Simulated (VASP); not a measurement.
# What goes wrong when the modes of EuCd2As2 are computed with a bad input, part 2 of 3

Some phonon runs on EuCd2As2 get a fault in the input on purpose. Which of them show, and how? The starting structure is a computed structure from the Materials Project.

VASP 6.6.1.

## 2. Reference modes (continued)

Level of this step: LDA, spin-polarised from a ferromagnetic start; plane waves and PAW (Eu, Cd, As) (VASP).

Parts of OUTCAR (step 2):

```text
ion  position               nearest neighbor table
   1  0.000  0.000  0.000-   4 3.01   5 3.01   4 3.01   5 3.01   5 3.01   4 3.01   2 3.57   3 3.57
                             2 3.57   3 3.57   2 3.57   3 3.57
   2  0.333  0.667  0.637-   5 2.67   5 2.67   5 2.67   4 2.80   3 3.16   3 3.16   3 3.16   1 3.57
                             1 3.57   1 3.57
   3  0.667  0.333  0.363-   4 2.67   4 2.67   4 2.67   5 2.80   2 3.16   2 3.16   2 3.16   1 3.57
                             1 3.57   1 3.57
   4  0.333  0.667  0.236-   3 2.67   3 2.67   3 2.67   2 2.80   1 3.01   1 3.01   1 3.01
   5  0.667  0.333  0.764-   2 2.67   2 2.67   2 2.67   3 2.80   1 3.01   1 3.01   1 3.01

  LATTYP: Found a hexagonal cell.
 ALAT       =     4.3700716704
 C/A-ratio  =     1.5956004548

 Subroutine GETGRP returns: Found 12 space group operations
 (whereof 12 operations were pure point group operations)

The static configuration has the point symmetry D_3d.

 Found     62 irreducible k-points:

   k-points           NKPTS =     62   k-points in BZ     NKDIM =     62   number of bands    NBANDS=     39

   dimension x,y,z NGX =    30 NGY =   30 NGZ =   48
   dimension x,y,z NGXF=    60 NGYF=   60 NGZF=   96

   ENCUT  =  450.0 eV  33.07 Ry    5.75 a.u.   7.56  7.56 12.06*2*pi/ulx,y,z

   NELECT =      51.0000    total number of electrons

 k-points in reciprocal lattice and weights: Automatic mesh
   0.00000000  0.00000000  0.00000000       0.002
   0.11111111 -0.00000000  0.00000000       0.012
   0.22222222 -0.00000000  0.00000000       0.012
   0.33333333 -0.00000000  0.00000000       0.012
   0.44444444 -0.00000000  0.00000000       0.012
   0.11111111  0.11111111  0.00000000       0.012
   0.22222222  0.11111111  0.00000000       0.025
   0.33333333  0.11111111  0.00000000       0.025
   0.44444444  0.11111111  0.00000000       0.012
[...]
0.33333333  0.22222222  0.50000000       0.025
   0.33333333  0.33333333  0.50000000       0.004

 average (electrostatic) potential at core
       1 -38.4989       2 -38.4308       3 -38.4254       4 -50.3838       5 -50.3946

 E-fermi :   4.0147

 spin component 1
 k-point     1 :       0.0000    0.0000    0.0000
  band No.  band energies     occupation
    ...
     23       3.5950      1.00028
     24       3.7232      1.00957
     25       3.7944      1.02903
     26       3.7944      1.02903
     27       3.8373      1.03516
     28       4.2257     -0.03153
     29       4.3249     -0.00637
     30       4.3249     -0.00637
     31       4.3822     -0.00144
     32       5.1907     -0.00000
    ...

 k-point     2 :       0.1111   -0.0000    0.0000
  band No.  band energies     occupation
    ...
     24       3.7823      1.02542
     25       3.7922      1.02839
     26       3.8352      1.03533
     27       3.8530      1.03142
     28       3.9769      0.70590
     29       4.0987      0.09883
     30       4.4250     -0.00038
     31       4.6389     -0.00000
     32       5.3345     -0.00000
     33       5.8678     -0.00000
    ...

 k-point     3 :       0.2222   -0.0000    0.0000
  band No.  band energies     occupation
    ...
     25       3.7775      1.02393
     26       3.8253      1.03525
     27       3.8284      1.03541
     28       3.8907      0.99655
     29       3.9368      0.88054
     30       4.5928     -0.00000
     31       4.9108     -0.00000
     32       6.1063     -0.00000
     33       6.4048     -0.00000
     34       6.8027     -0.00000
    ...

 k-point     4 :       0.3333   -0.0000    0.0000
  band No.  band energies     occupation
    ...
     25       3.7763      1.02356
     26       3.8008      1.03080
     27       3.8181      1.03445
     28       3.8548      1.03069
     29       3.9105      0.95787
     30       4.2845     -0.01447
     31       5.4126     -0.00000
     32       6.7286     -0.00000
     33       6.7674     -0.00000
     34       7.1843      0.00000
    ...

 k-point     5 :       0.4444   -0.0000    0.0000
  band No.  band energies     occupation
    ...
     25       3.7841      1.02597
     26       3.7892      1.02752
     27       3.8087      1.03271
     28       3.8515      1.03200
     29       3.9109      0.95712
     30       4.0488      0.31282
     31       5.8636     -0.00000
     32       6.2050     -0.00000
     33       7.2741      0.00000
     34       7.4564      0.00000
    ...

 k-point     6 :       0.1111    0.1111    0.0000
  band No.  band energies     occupation
    ...
     24       3.7667      1.02063
     25       3.7922      1.02839
     26       3.8243      1.03517
     27       3.8451      1.03392
     28       3.8691      1.02183
     29       4.0709      0.20636
     30       4.5878     -0.00000
     31       5.1673     -0.00000
     32       5.3579     -0.00000
     33       6.2677     -0.00000
    ...

  Total       -0.0370293     -0.0370293     -0.0868160     -0.0000000     -0.0000000      0.0000000
  in kB       -0.5144407     -0.5144407     -1.2061188     -0.0000000     -0.0000000      0.0000000
  external PRESSURE =      -0.7450001 kB  Pullay stress =       0.0000000 kB

  energy-cutoff  :      450.00
  volume of cell :      115.32
      direct lattice vectors                 reciprocal lattice vectors
     4.370071670  0.000000000  0.000000000     0.228829199  0.132114600  0.000000000
    -2.185035835  3.784593083  0.000000000     0.000000000  0.264229199  0.000000000
     0.000000000  0.000000000  6.972888345     0.000000000  0.000000000  0.143412593

 POSITION                                       TOTAL-FORCE (eV/Angst)
 -----------------------------------------------------------------------------------
      0.00000      0.00000      0.00000         0.000000      0.000000     -0.014527
     -0.00000      2.52306      4.44134        -0.000000      0.000000     -0.024492
      2.18504      1.26153      2.53154         0.000000     -0.000000     -0.010266
     -0.00000      2.52306      1.62978        -0.000000      0.000000      0.076513
      2.18504      1.26153      5.32810         0.000000      0.000000     -0.027228
 -----------------------------------------------------------------------------------
    total drift:                                0.000000     -0.000000      0.000155

  FREE ENERGIE OF THE ION-ELECTRON SYSTEM (eV)
  ---------------------------------------------------
  free  energy   TOTEN  =       -28.5165398489 eV

  energy  without entropy=      -28.5553004109  energy(sigma->0) =      -28.52946004

 Eigenvectors and eigenvalues of the dynamical matrix
 ----------------------------------------------------

   1 f  =    5.475643 THz    34.404479 2PiTHz  182.647786 cm-1    22.645429 meV
[...]
2.185036  1.261531  2.531544    -0.355571   -0.000012    0.000000
     -0.000000  2.523062  1.644785     0.591396    0.000020    0.000000
      2.185036  1.261531  5.328103     0.591396    0.000020   -0.000000

   4 f  =    5.111433 THz    32.116079 2PiTHz  170.499042 cm-1    21.139178 meV
             X         Y         Z           dx          dy          dz
      0.000000  0.000000  0.000000    -0.000008    0.218264   -0.000000
     -0.000000  2.523062  4.441345    -0.000012    0.355571    0.000000
      2.185036  1.261531  2.531544    -0.000012    0.355571    0.000000
     -0.000000  2.523062  1.644785     0.000020   -0.591396    0.000000
      2.185036  1.261531  5.328103     0.000020   -0.591396   -0.000000

   5 f  =    4.868233 THz    30.588007 2PiTHz  162.386758 cm-1    20.133383 meV
             X         Y         Z           dx          dy          dz
      0.000000  0.000000  0.000000    -0.000000    0.000000   -0.000000
     -0.000000  2.523062  4.441345    -0.000000    0.000000    0.157428
      2.185036  1.261531  2.531544    -0.000000    0.000000   -0.157428
     -0.000000  2.523062  1.644785     0.000000   -0.000000   -0.689359
      2.185036  1.261531  5.328103     0.000000   -0.000000    0.689359

   6 f  =    4.017365 THz    25.241851 2PiTHz  134.004883 cm-1    16.614481 meV
             X         Y         Z           dx          dy          dz
      0.000000  0.000000  0.000000    -0.000000   -0.000000   -0.045335
     -0.000000  2.523062  4.441345    -0.000000    0.000000    0.462273
      2.185036  1.261531  2.531544     0.000000   -0.000000    0.462273
     -0.000000  2.523062  1.644785     0.000000    0.000000   -0.534112
      2.185036  1.261531  5.328103     0.000000    0.000000   -0.534112

   7 f  =    3.380741 THz    21.241824 2PiTHz  112.769392 cm-1    13.981616 meV
             X         Y         Z           dx          dy          dz
      0.000000  0.000000  0.000000    -0.000000   -0.000000   -0.842743
     -0.000000  2.523062  4.441345     0.000000    0.000000    0.269392
      2.185036  1.261531  2.531544     0.000000   -0.000000    0.269392
     -0.000000  2.523062  1.644785    -0.000000    0.000000    0.268924
      2.185036  1.261531  5.328103    -0.000000    0.000000    0.268924

   8 f  =    2.965184 THz    18.630803 2PiTHz   98.907903 cm-1    12.263012 meV
             X         Y         Z           dx          dy          dz
      0.000000  0.000000  0.000000    -0.000000    0.000000    0.000000
     -0.000000  2.523062  4.441345     0.000000   -0.000000   -0.689359
      2.185036  1.261531  2.531544     0.000000    0.000000    0.689359
     -0.000000  2.523062  1.644785    -0.000000   -0.000000   -0.157428
      2.185036  1.261531  5.328103     0.000000    0.000000    0.157428

   9 f  =    2.697709 THz    16.950206 2PiTHz   89.985891 cm-1    11.156824 meV
             X         Y         Z           dx          dy          dz
      0.000000  0.000000  0.000000     0.813308   -0.000011   -0.000000
     -0.000000  2.523062  4.441345    -0.401197    0.000005   -0.000000
      2.185036  1.261531  2.531544    -0.401197    0.000005    0.000000
     -0.000000  2.523062  1.644785    -0.091134    0.000001    0.000000
      2.185036  1.261531  5.328103    -0.091134    0.000001    0.000000

  10 f  =    2.697709 THz    16.950206 2PiTHz   89.985891 cm-1    11.156824 meV
             X         Y         Z           dx          dy          dz
      0.000000  0.000000  0.000000     0.000011    0.813308   -0.000000
     -0.000000  2.523062  4.441345    -0.000005   -0.401197    0.000000
      2.185036  1.261531  2.531544    -0.000005   -0.401197   -0.000000
     -0.000000  2.523062  1.644785    -0.000001   -0.091134   -0.000000
      2.185036  1.261531  5.328103    -0.000001   -0.091134   -0.000000

  11 f  =    1.941406 THz    12.198212 2PiTHz   64.758326 cm-1     8.029006 meV
             X         Y         Z           dx          dy          dz
      0.000000  0.000000  0.000000     0.000000   -0.000000   -0.000000
     -0.000000  2.523062  4.441345     0.589150    0.000022   -0.000000
      2.185036  1.261531  2.531544    -0.589150   -0.000022   -0.000000
     -0.000000  2.523062  1.644785    -0.391027   -0.000015   -0.000000
      2.185036  1.261531  5.328103     0.391027    0.000015   -0.000000

  12 f  =    1.941406 THz    12.198212 2PiTHz   64.758326 cm-1     8.029006 meV
             X         Y         Z           dx          dy          dz
      0.000000  0.000000  0.000000    -0.000000    0.000000   -0.000000
     -0.000000  2.523062  4.441345    -0.000022    0.589150   -0.000000
      2.185036  1.261531  2.531544     0.000022   -0.589150   -0.000000
     -0.000000  2.523062  1.644785     0.000015   -0.391027   -0.000000
      2.185036  1.261531  5.328103    -0.000015    0.391027   -0.000000

  13 f/i=    0.003126 THz     0.019644 2PiTHz    0.104285 cm-1     0.012930 meV
             X         Y         Z           dx          dy          dz
      0.000000  0.000000  0.000000     0.000000    0.000000   -0.536403
     -0.000000  2.523062  4.441345     0.000000    0.000000   -0.462311
      2.185036  1.261531  2.531544     0.000000    0.000000   -0.462311
     -0.000000  2.523062  1.644785     0.000000    0.000000   -0.377365
      2.185036  1.261531  5.328103     0.000000    0.000000   -0.377365

  14 f/i=    0.007134 THz     0.044825 2PiTHz    0.237970 cm-1     0.029505 meV
             X         Y         Z           dx          dy          dz
      0.000000  0.000000  0.000000    -0.478878    0.248126   -0.000000
     -0.000000  2.523062  4.441345    -0.409404    0.212128   -0.000000
      2.185036  1.261531  2.531544    -0.409404    0.212128   -0.000000
     -0.000000  2.523062  1.644785    -0.334519    0.173327   -0.000000
      2.185036  1.261531  5.328103    -0.334519    0.173327   -0.000000

  15 f/i=    0.007134 THz     0.044825 2PiTHz    0.237970 cm-1     0.029505 meV
             X         Y         Z           dx          dy          dz
      0.000000  0.000000  0.000000     0.248126    0.478878    0.000000
     -0.000000  2.523062  4.441345     0.212128    0.409404    0.000000
      2.185036  1.261531  2.531544     0.212128    0.409404    0.000000
     -0.000000  2.523062  1.644785     0.173327    0.334519    0.000000
      2.185036  1.261531  5.328103     0.173327    0.334519    0.000000

 ELASTIC MODULI CONTR FROM IONIC RELAXATION (kBar)
 Direction    XX          YY          ZZ          XY          YZ          ZX
 --------------------------------------------------------------------------------
 XX        -139.3544     71.9852     -3.2073     -0.0000     91.8289      0.0000
 YY          71.9852   -139.3544     -3.2073      0.0000    -91.8289     -0.0000
 ZZ          -3.2073     -3.2073   -186.9192      0.0000      0.0000     -0.0000
 XY          -0.0000      0.0000      0.0000   -105.6698      0.0000     91.8289
 YZ          91.8289    -91.8289      0.0000      0.0000   -112.6158     -0.0000
 ZX           0.0000     -0.0000     -0.0000     91.8289     -0.0000   -112.6158
 --------------------------------------------------------------------------------

 total charge
# of ion       s       p       d       f       tot
--------------------------------------------------
    1        2.028   5.690   0.387   6.659  14.765
    2        0.491   0.362   9.517   0.000  10.370
    3        0.491   0.362   9.517   0.000  10.370
    4        1.231   1.576   0.025   0.000   2.833
    5        1.231   1.576   0.025   0.000   2.833
--------------------------------------------------
tot          5.473   9.568  19.470   6.659  41.170

 magnetization (x)
# of ion       s       p       d       f       tot
--------------------------------------------------
    1       -0.007  -0.085   0.078   6.615   6.602
    2        0.004   0.000   0.001   0.000   0.006
    3        0.004   0.000   0.001   0.000   0.006
    4       -0.002  -0.018   0.005   0.000  -0.015
    5       -0.002  -0.018   0.005   0.000  -0.015
--------------------------------------------------
tot         -0.002  -0.119   0.090   6.615   6.584

[... 6 further parts left out ...]
```

The last energy, forces, stress and levels in OUTCAR belong to the last displaced cell, not to the cell of POSCAR. Without U or exact exchange the f electrons of Eu come out too delocalised, which can shrink the cell and pin f bands at the Fermi level. The PAW data sets were made with PBE, a small mismatch for LDA.

Reference: the zone-centre modes are Eg (2) 182.6, Eu (2) 170.5, A1g (2) 162.4, A2u (2) 134.0, A2u (1) 112.8, A1g (1) 98.9, Eu (1) 90.0, Eg (1) 64.8 cm⁻¹.

## 3. Modes with a k mesh far too coarse

A slip made on purpose: a k mesh far too coarse. Against step 2 the input has a 1×1×1 mesh (also changed: NELM and KPAR).

INCAR reads:

```
SYSTEM = EuCd2As2
PREC = Accurate
ENCUT = 450
EDIFF = 1E-08
NELM = 60
ISMEAR = 1
SIGMA = 0.15
LREAL = .FALSE.
ALGO = Normal
GGA = CA
NBANDS = 39
ISPIN = 2
MAGMOM = 7 0 0 0 0
LASPH = .TRUE.
LMAXMIX = 6
AMIX = 0.2
BMIX = 1E-04
AMIX_MAG = 0.8
BMIX_MAG = 1E-04
LORBIT = 11
LWAVE = .FALSE.
LCHARG = .FALSE.
IBRION = 6
NFREE = 2
POTIM = 0.015
NSW = 1
ISIF = 2
```

POSCAR reads:

```
EuCd2As2
1.0
    4.3700716704      0.0000000000      0.0000000000
   -2.1850358352      3.7845930829      0.0000000000
    0.0000000000      0.0000000000      6.9728883448
Eu Cd As
1 2 2
Direct
    0.0000000000      0.0000000000      0.0000000000
    0.3333333333      0.6666666667      0.6369447375
    0.6666666667      0.3333333333      0.3630552625
    0.3333333333      0.6666666667      0.2358828810
    0.6666666667      0.3333333333      0.7641171190
```

KPOINTS reads:

```
Automatic mesh
0
Gamma
1 1 1
0 0 0
```

Potentials, in the order of the species: Eu, Cd and As (PBE family, release 64).

Run with:

```sh
$ mpirun -np 8 vasp_std
```

Output:

```text
[banner, memory and clock lines left out]
running    8 mpi-ranks, on    1 nodes
[...]
[... a notice as in an earlier step ...]

 [... a notice as in an earlier step ...]

 LDA part: xc-table for (Slater(with rela. corr.)+CA(PZ))
 , standard interpolation
|                                                                             |
|           W    W    AA    RRRRR   N    N  II  N    N   GGGG   !!!           |
|           W    W   A  A   R    R  NN   N  II  NN   N  G    G  !!!           |
|           W    W  A    A  R    R  N N  N  II  N N  N  G       !!!           |
|           W WW W  AAAAAA  RRRRR   N  N N  II  N  N N  G  GGG   !            |
|           WW  WW  A    A  R   R   N   NN  II  N   NN  G    G                |
|           W    W  A    A  R    R  N    N  II  N    N   GGGG   !!!           |
|                                                                             |
|     The number of bands has been changed from the values supplied in        |
|     The orbitals not found in the WAVECAR file will be initialized with     |
[...]
|     The electronic self-consistency was not achieved in the given           |
[... from here on, the cycles between the ionic steps are left out ...]
   2 F= -.15429969E+02 E0= -.15446299E+02  d E =0.489884E-01  mag=     5.4361
[...]
|     The electronic self-consistency was not achieved in the given           |
   3 F= -.14959920E+02 E0= -.14968230E+02  d E =0.249312E-01  mag=     1.0848
   4 F= -.15527396E+02 E0= -.15527609E+02  d E =0.637990E-03  mag=     2.9351
   5 F= -.15527396E+02 E0= -.15527610E+02  d E =0.639868E-03  mag=     2.9351
   6 F= -.15526116E+02 E0= -.15526308E+02  d E =0.575329E-03  mag=     2.9349
   7 F= -.15526116E+02 E0= -.15526306E+02  d E =0.570646E-03  mag=     2.9349
   8 F= -.15523450E+02 E0= -.15523964E+02  d E =0.154377E-02  mag=     2.9348
   9 F= -.15529091E+02 E0= -.15529009E+02  d E =-.246207E-03  mag=     2.9350
  10 F= -.15526449E+02 E0= -.15526687E+02  d E =0.713317E-03  mag=     2.9348
  11 F= -.15526449E+02 E0= -.15526685E+02  d E =0.708866E-03  mag=     2.9348
  12 F= -.15456123E+02 E0= -.15455371E+02  d E =-.225740E-02  mag=     2.9482
  13 F= -.15597801E+02 E0= -.15598601E+02  d E =0.239892E-02  mag=     2.9291
 Finite differences progress:
  Degree of freedom:   6/  6
  Displacement:        2/  2
  Total:              12/ 12
```

Run time: 43 s. Hardware: 8 MPI ranks of Intel Xeon 6975P-C (Granite Rapids), shared host; peak memory 1 GiB.

From OUTCAR (step 3):

```text
  Total       25.4567341     25.4567341     -0.0285720      0.0000000      0.0000000      0.0000000
  in kB      353.6655899    353.6655899     -0.3969452      0.0000000      0.0000000      0.0000000
  external PRESSURE =     235.6447449 kB  Pullay stress =       0.0000000 kB

 POSITION                                       TOTAL-FORCE (eV/Angst)
 -----------------------------------------------------------------------------------
      0.00000      0.00000      0.00000         0.000000      0.000000      0.083814
     -0.00000      2.52306      4.44134         0.000000     -0.000000     -0.179217
      2.18504      1.26153      2.53154         0.000000      0.000000      0.216914
     -0.00000      2.52306      1.62978         0.000000     -0.000000     -4.794866
      2.18504      1.26153      5.32810        -0.000000      0.000000      4.673355
 -----------------------------------------------------------------------------------
    total drift:                                0.000000     -0.000000      0.000117

  FREE ENERGIE OF THE ION-ELECTRON SYSTEM (eV)
  ---------------------------------------------------
  free  energy   TOTEN  =       -15.5978014009 eV

  energy  without entropy=      -15.6002003249  energy(sigma->0) =      -15.59860104

 magnetization (x)
# of ion       s       p       d       f       tot
--------------------------------------------------
    1       -0.028  -0.109   0.084   6.303   6.250
    2       -0.125  -0.039  -0.084   0.000  -0.248
    3       -0.125  -0.039  -0.084   0.000  -0.248
    4       -0.128  -0.609  -0.006   0.000  -0.743
    5       -0.128  -0.609  -0.006   0.000  -0.743
--------------------------------------------------
tot         -0.534  -1.404  -0.096   6.303   4.268

[... 1 part as in an earlier step ...]

[... 2 further parts left out ...]
[key lines of the parts left out:]
E-fermi :   4.1041
```

The electronic loop didn't reach EDIFF within its 60 cycles (NELM).

(Continued in part 3 of 3.)

[Lines on the potential files, build, host, timing and source positions are cut from VASP's logs without a mark.]

[Logs are printed without paths, hosts, clocks, repeated set-up lines and the standing remarks that a program may print on its own settings, such as how far it seeks lower states.]

[Hosts, paths, dates, database ids (printed as entryN), source tags and the programs' standing remarks are cut or masked in the printed files.]
